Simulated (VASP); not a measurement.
# Cs2NaYBr6 (Fm-3m) in VASP: single point with r2SCAN

Aim: the single point of Cs2NaYBr6 with r2SCAN.

Program: VASP 6.6.1. These are calculated values, not measurements. Logs are shortened: lines on timing, memory, paths and dates and some standing lists are left out, and cuts for length are marked.

## Step 1: The cell of the first run

It takes space group Fm-3m (No. 225, cubic). The conventional cell has a = 11.196 Å, b = 11.196 Å, c = 11.196 Å, α = 90.00°, β = 90.00°, γ = 90.00°. Within 3.8 Å of Na (site symmetry m-3m) lie 6 Br at 2.86 Å. Br (site symmetry 4mm) has 1 Y at 2.74 Å and 1 Na at 2.86 Å within 3.6 Å. Within 3.6 Å of Y (site symmetry m-3m) lie 6 Br at 2.74 Å. Cs (site symmetry -43m) has 12 Br at 3.96 Å and 4 Na at 4.85 Å and 4 Y at 4.85 Å within 5.2 Å.

## Step 2: Single point, r2SCAN

POSCAR

```
Cs2NaYBr6
1.0
    0.0000000000      5.5982170000      5.5982170000
    5.5982170000      0.0000000000      5.5982170000
    5.5982170000      5.5982170000      0.0000000000
Na Br Y Cs
1 6 1 2
Direct
    0.5000000000      0.5000000000      0.5000000000
    0.7554000000      0.2446000000      0.2446000000
    0.2446000000      0.7554000000      0.2446000000
    0.2446000000      0.7554000000      0.7554000000
    0.7554000000      0.2446000000      0.7554000000
    0.2446000000      0.2446000000      0.7554000000
    0.7554000000      0.7554000000      0.2446000000
    0.0000000000      0.0000000000      0.0000000000
    0.2500000000      0.2500000000      0.2500000000
    0.7500000000      0.7500000000      0.7500000000
```

INCAR.step1

```
  PREC = Accurate
  ENCUT = 520
  ISMEAR = -1
  SIGMA = 0.1
  LREAL = False
  LASPH = True
  NELM = 100
  NBANDS = 50
  GGA = PE
  ALGO = Normal
  EDIFF = 1E-4
  LWAVE = True
  LCHARG = False
```

INCAR.step2

```
  PREC = Accurate
  ENCUT = 520
  EDIFF = 1E-7
  ISMEAR = -1
  SIGMA = 0.1
  LREAL = False
  LASPH = True
  NELM = 100
  ALGO = Normal
  ISIF = 2
  LWAVE = False
  LCHARG = False
  METAGGA = R2SCAN
  LMIXTAU = True
  NBANDS = 50
  ISTART = 1
```

KPOINTS

```
regular mesh
0
Gamma
  4 4 4
```

Potentials or basis: VASP PAW PBE potentials, release 64 (Na_pv, Br, Y_sv, Cs_sv).

Command:

```
> cat potpaw_PBE.64/Na_pv/POTCAR potpaw_PBE.64/Br/POTCAR potpaw_PBE.64/Y_sv/POTCAR potpaw_PBE.64/Cs_sv/POTCAR > POTCAR
> cp INCAR.step1 INCAR
> mpirun -np 1 vasp_std > vasp.out
> cp INCAR.step2 INCAR
> mpirun -np 1 vasp_std > vasp.out
```

OUTCAR:

```text
PREC = Accurate
   ENCUT = 520
   EDIFF = 1E-7
   ISMEAR = -1
   LREAL = False
   LASPH = True
   NELM = 100
   ISIF = 2
   METAGGA = R2SCAN
   ISTART = 1

 ion  position               nearest neighbor table
   1  0.500  0.500  0.500-
   2  0.755  0.245  0.245-   8 2.74
   3  0.245  0.755  0.245-   8 2.74
   4  0.245  0.755  0.755-   8 2.74
   5  0.755  0.245  0.755-   8 2.74
   6  0.245  0.245  0.755-   8 2.74
   7  0.755  0.755  0.245-   8 2.74
   8  0.000  0.000  0.000-   2 2.74   3 2.74   4 2.74   5 2.74   6 2.74   7 2.74
   9  0.250  0.250  0.250-
  10  0.750  0.750  0.750-

  LATTYP: Found a face centered cubic cell.
 ALAT       =    11.1964340000

  Lattice vectors:

 A1 = (   0.0000000000,   5.5982170000,   5.5982170000)
 A2 = (   5.5982170000,   0.0000000000,   5.5982170000)
 A3 = (   5.5982170000,   5.5982170000,   0.0000000000)

Analysis of symmetry for initial positions (statically):
=====================================================================
 Subroutine PRICEL returns:
 Original cell was already a primitive cell.

 Routine SETGRP: Setting up the symmetry group for a
 face centered cubic supercell.

 Subroutine GETGRP returns: Found 48 space group operations
 (whereof 48 operations were pure point group operations)
 out of a pool of 48 trial point group operations.

The static configuration has the point symmetry O_h .

Analysis of symmetry for dynamics (positions and initial velocities):
=====================================================================
 Subroutine PRICEL returns:
 Original cell was already a primitive cell.

 Routine SETGRP: Setting up the symmetry group for a
 face centered cubic supercell.

 Subroutine GETGRP returns: Found 48 space group operations
 (whereof 48 operations were pure point group operations)
 out of a pool of 48 trial point group operations.

The dynamic configuration has the point symmetry O_h .

 Subroutine INISYM returns: Found 48 space group operations
 (whereof 48 operations are pure point group operations),
 and found     1 'primitive' translations

----------------------------------------------------------------------------------------

                                     Primitive cell

  volume of cell :     350.8966

  direct lattice vectors                    reciprocal lattice vectors
     0.000000000  5.598217000  5.598217000    -0.089314151  0.089314151  0.089314151
     5.598217000  0.000000000  5.598217000     0.089314151 -0.089314151  0.089314151
     5.598217000  5.598217000  0.000000000     0.089314151  0.089314151 -0.089314151

  length of vectors
     7.917074407  7.917074407  7.917074407     0.154696648  0.154696648  0.154696648

  position of ions in fractional coordinates (direct lattice)
     0.500000000  0.500000000  0.500000000
     0.755400000  0.244600000  0.244600000
     0.244600000  0.755400000  0.244600000
     0.244600000  0.755400000  0.755400000
     0.755400000  0.244600000  0.755400000
     0.244600000  0.244600000  0.755400000
     0.755400000  0.755400000  0.244600000
     0.000000000  0.000000000  0.000000000
     0.250000000  0.250000000  0.250000000
     0.750000000  0.750000000  0.750000000

  ion indices of the primitive-cell ions
   primitive index   ion index
                 1           1
                 2           2
                 3           3
                 4           4
                 5           5
                 6           6
                 7           7
                 8           8
                 9           9
                10          10

----------------------------------------------------------------------------------------

 KPOINTS: regular mesh

Automatic generation of k-mesh.
 Grid dimensions read from file:
 generate k-points for:    4    4    4

 Generating k-lattice:

  Cartesian coordinates                     Fractional coordinates (reciprocal lattice)
    -0.022328538  0.022328538  0.022328538     0.250000000  0.000000000  0.000000000
     0.022328538 -0.022328538  0.022328538     0.000000000  0.250000000  0.000000000
     0.022328538  0.022328538 -0.022328538     0.000000000  0.000000000  0.250000000

  Length of vectors
     0.038674162  0.038674162  0.038674162

  Shift w.r.t. Gamma in fractional coordinates (k-lattice)
     0.000000000  0.000000000  0.000000000

 Subroutine IBZKPT returns following result:
 ===========================================

 Found      8 irreducible k-points:

 Following reciprocal coordinates:
            Coordinates               Weight
  0.000000  0.000000  0.000000      1.000000
  0.250000  0.000000  0.000000      8.000000
  0.500000  0.000000  0.000000      4.000000
  0.250000  0.250000  0.000000      6.000000
  0.500000  0.250000  0.000000     24.000000
 -0.250000  0.250000  0.000000     12.000000
  0.500000  0.500000  0.000000      3.000000
 -0.250000  0.500000  0.250000      6.000000
   k-points           NKPTS =      8   k-points in BZ     NKDIM =      8   number of bands    NBANDS=     50
   number of dos      NEDOS =    301   number of ions     NIONS =     10
   total plane-waves  NPLWV = 216000
   dimension x,y,z NGX =    60 NGY =   60 NGZ =   60
   dimension x,y,z NGXF=   120 NGYF=  120 NGZF=  120
   ions per type =               1   6   1   2
   NGX,Y,Z   is equivalent  to a cutoff of  12.60, 12.60, 12.60 a.u.
   NGXF,Y,Z  is equivalent  to a cutoff of  25.20, 25.20, 25.20 a.u.
 SYSTEM =  unknown system
   PREC   = accura    normal or accurate (medium, high low for compatibility)
   ISTART =      1    job   : 0-new  1-cont  2-samecut
   ICHARG =      0    charge: 1-file 2-atom 10-const
   ISPIN  =      1    spin polarized calculation?
   LNONCOLLINEAR =      F non collinear calculations
   LSORBIT =      F    spin-orbit coupling
   LASPH  =      T    aspherical Exc in radial PAW
   ENCUT  =  520.0 eV  38.22 Ry    6.18 a.u.  14.72 14.72 14.72*2*pi/ulx,y,z
   NELM   =    100;   NELMIN=  2; NELMDL=  0     # of ELM steps
   EDIFF  = 0.1E-06   stopping-criterion for ELM
   LREAL  =      F    real-space projection
   EDIFFG = 0.1E-05   stopping-criterion for IOM
   NSW    =      0    number of steps for IOM
   IBRION =     -1    ionic relax: 0-MD 1-quasi-New 2-CG
   NFREE  =      0    steps in history (QN), initial steepest desc. (CG)
   ISIF   =      2    stress and relaxation
   ISYM   =      2    0-nonsym 1-usesym 2-fastsym
   POTIM  = 0.5000    time-step for ionic-motion
   TEBEG  =    0.0;   TEEND  =   0.0 temperature during run
   PSTRESS=    0.0 pullay stress
   NELECT =      78.0000    total number of electrons
   NUPDOWN=      -1.0000    fix difference up-down
   EMIN   =  10.00;   EMAX   =-10.00  energy-range for DOS
   EFERMI =   0.00;   METHOD = LEGACY
   ISMEAR =    -1;   SIGMA  =   0.10  broadening in eV -4-tet -1-fermi 0-gaus
   EFERMI_NEDOS =   21; number of points for ismear=-14 and -15
   IALGO  =     38    algorithm
   IMIX   =      4    mixing-type and parameters
     AMIX     =   0.40;   BMIX     =  1.00
     AMIX_MAG =   1.60;   BMIX_MAG =  1.00
  volume/ion in A,a.u.               =      35.09       236.80
  Fermi-wavevector in a.u.,A,eV,Ry     =   0.991699  1.874040 13.380886  0.983467
  Thomas-Fermi vector in A             =   2.123459
   LORBIT       =      0    0 simple, 1 ext, 2 COOP (PROOUT), +10 PAW based schemes
   METAGGA = R2SCAN    functional components
   LHFCALC =     F    Hartree Fock is set to
   AEXX    =    0.0000 exact exchange contribution
   IVDW    =     0    specifies the selected vdW correction
   LEPSILON=     F    determine dielectric tensor
   LRPA    =     F    only Hartree local field effects (RPA)
 non-spin polarized calculation
  energy-cutoff  :      520.00
  volume of cell :      350.90
 maximum number of plane-waves:      9488
 NGX is ok and might be reduce to    60
   NGX = 29   NGY = 29   NGZ = 29

 number of electron      78.0000001 magnetization

 Free energy of the ion-electron system (eV)
  ---------------------------------------------------
  ext. energy  EPLUGINS =         0.00000000
  ---------------------------------------------------
  free energy    TOTEN  =      -174.53174396 eV

  energy without entropy =     -174.53174396  energy(sigma->0) =     -174.53174396

 E-fermi :   1.5172     XC(G=0):  -8.3458

 val. band max:       -0.8004991083   @ k =   0.0000   0.0000   0.0000
 cond. band min:       4.0060798706   @ k =   0.0000   0.0000   0.0000
 fundamental gap:      4.8065789789
 Fermi energy:         1.5172428096

 k-point     1 :       0.0000    0.0000    0.0000
  band No.  band energies     occupation
      1     -43.2071      2.00000
      2     -23.3518      2.00000
      3     -23.3514      2.00000
      4     -23.3514      2.00000
      5     -22.6026      2.00000
      6     -22.6026      2.00000
[... 42 lines left out ...]
     49       6.2799      0.00000
     50       6.3629      0.00000

 k-point     2 :       0.2500    0.0000    0.0000
  band No.  band energies     occupation
      1     -43.2071      2.00000
      2     -23.3517      2.00000
      3     -23.3514      2.00000
      4     -23.3513      2.00000
      5     -22.6027      2.00000
      6     -22.6026      2.00000
[... 42 lines left out ...]
     49       6.6853      0.00000
     50       6.7054      0.00000

 k-point     3 :       0.5000    0.0000    0.0000
  band No.  band energies     occupation
      1     -43.2071      2.00000
      2     -23.3517      2.00000
      3     -23.3513      2.00000
      4     -23.3513      2.00000
      5     -22.6028      2.00000
      6     -22.6026      2.00000
[... 254 lines left out ...]
     49       7.0270      0.00000
     50       7.3288      0.00000

 k-point     8 :      -0.2500    0.5000    0.2500
  band No.  band energies     occupation
      1     -43.2071      2.00000
      2     -23.3518      2.00000
      3     -23.3514      2.00000
      4     -23.3513      2.00000
      5     -22.6026      2.00000
      6     -22.6026      2.00000
[... 42 lines left out ...]
     49       6.9843      0.00000
     50       7.1089      0.00000

------------------------ aborting loop because EDIFF is reached ----------------------------------------

  FORCE on cell =-STRESS in cart. coord.  units (eV):
  Direction    XX          YY          ZZ          XY          YZ          ZX
  --------------------------------------------------------------------------------------
  -------------------------------------------------------------------------------------
  Total        2.3737250      2.3737250      2.3737250      0.0000000      0.0000000      0.0000000
  in kB       10.8383160     10.8383160     10.8383160      0.0000000      0.0000000      0.0000000
  external PRESSURE =      10.8383160 kB  Pullay stress =       0.0000000 kB

 VOLUME and BASIS-vectors are now :
 -----------------------------------------------------------------------------
  energy-cutoff  :      520.00
  volume of cell :      350.90
      direct lattice vectors                 reciprocal lattice vectors
     0.000000000  5.598217000  5.598217000    -0.089314151  0.089314151  0.089314151
     5.598217000  0.000000000  5.598217000     0.089314151 -0.089314151  0.089314151
     5.598217000  5.598217000  0.000000000     0.089314151  0.089314151 -0.089314151

 POSITION                                       TOTAL-FORCE (eV/Angst)
 -----------------------------------------------------------------------------------
      5.59822      5.59822      5.59822         0.000000     -0.000000      0.000000
      2.73865      5.59822      5.59822         0.269641     -0.000000      0.000000
      5.59822      2.73865      5.59822         0.000000      0.269641      0.000000
      8.45779      5.59822      5.59822        -0.269641     -0.000000      0.000000
      5.59822      8.45779      5.59822         0.000000     -0.269641      0.000000
      5.59822      5.59822      2.73865         0.000000     -0.000000      0.269641
      5.59822      5.59822      8.45779         0.000000     -0.000000     -0.269641
      0.00000      0.00000      0.00000         0.000000     -0.000000      0.000000
      2.79911      2.79911      2.79911         0.000000     -0.000000      0.000000
      8.39733      8.39733      8.39733         0.000000     -0.000000     -0.000000
 -----------------------------------------------------------------------------------
    total drift:                                0.000000      0.000000      0.000000

  FREE ENERGIE OF THE ION-ELECTRON SYSTEM (eV)
  ---------------------------------------------------
  free  energy   TOTEN  =      -174.5317439643 eV

  energy  without entropy=     -174.5317439641  energy(sigma->0) =     -174.53174396
```

Run time: 9 min. Hardware: 1 thread of Intel Xeon 6975P-C (Granite Rapids), shared host; peak memory 0.61 GiB.

What came out:

| Property | Result |
| --- | --- |
| Free energy | -174.5317 eV |
| Pressure | 1.1 GPa |
| Largest force | 0.270 eV/Å |
| Band gap on the k mesh | 4.81 eV |

Forces in eV/Å, atoms in the order of the input:
```
Na   0.000  0.000  0.000
Br   0.270  0.000  0.000
Br   0.000  0.270  0.000
Br  -0.270  0.000  0.000
Br   0.000 -0.270  0.000
Br   0.000  0.000  0.270
Br   0.000  0.000 -0.270
Y    0.000  0.000  0.000
Cs   0.000  0.000  0.000
Cs   0.000  0.000  0.000
```

Caveat: the PAW data sets were made with another functional, which shifts forces and pressure a little; spin-orbit coupling is left out, which moves the levels of the heavy elements. A k mesh can miss the band edges.
